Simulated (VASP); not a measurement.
A run of VASP 6.6.1 is set up as follows.

File INCAR:

```
SYSTEM = Zn3Co
PREC = Accurate
ENCUT = 520
EDIFF = 1E-7
ISMEAR = -1
SIGMA = 0.05
LREAL = .False.
LASPH = .True.
NELM = 120
ALGO = Normal
ISIF = 2
LWAVE = .False.
LCHARG = .False.
ISPIN = 2
MAGMOM = 0 0 0 2
LORBIT = 11
LMAXMIX = 4
GGA = PE
NBANDS = 34
```

File KPOINTS:

```
Automatic mesh
0
Gamma
  10 10 10
  0 0 0
```

POSCAR

```
Zn3Co
1.0
   -1.7935861200      1.7935861200      3.9696567700
    1.7935861200     -1.7935861200      3.9696567700
    1.7935861200      1.7935861200     -3.9696567700
Zn Co
3 1
Direct
    0.4893990000      0.5001840000     -0.0063130000
    0.2563840000      0.7523620000      0.5071100000
    0.7460080000      0.2535420000      0.4991140000
   -0.0046590000     -0.0009710000     -0.0020620000
```

Potentials or basis: VASP PAW PBE potentials, release 64 (Zn, Co).

Run with:

```bash
$ cat potpaw_PBE.64/Zn/POTCAR potpaw_PBE.64/Co/POTCAR > POTCAR
$ mpirun -np 1 vasp_std > vasp.out
```

Question: Predict the site moments.

Answer: Zn -0.01, -0.02; Co +0.66 μB.

Question: What does it give for the largest force?

Answer: 0.285 eV/Å.

Question: Predict the pressure.

Answer: 3.6 GPa.

Stress tensor (GPa, compression positive):
```
 3.88 -0.03 -0.03
-0.03  3.82 -0.13
-0.03 -0.13  3.04
```

Timing: the PBE single point behind this (4 atoms in its input) took 27 min (wall time) on one MPI rank of AMD EPYC 9R45 (Zen 5). The host was shared with other jobs, which can slow a run.
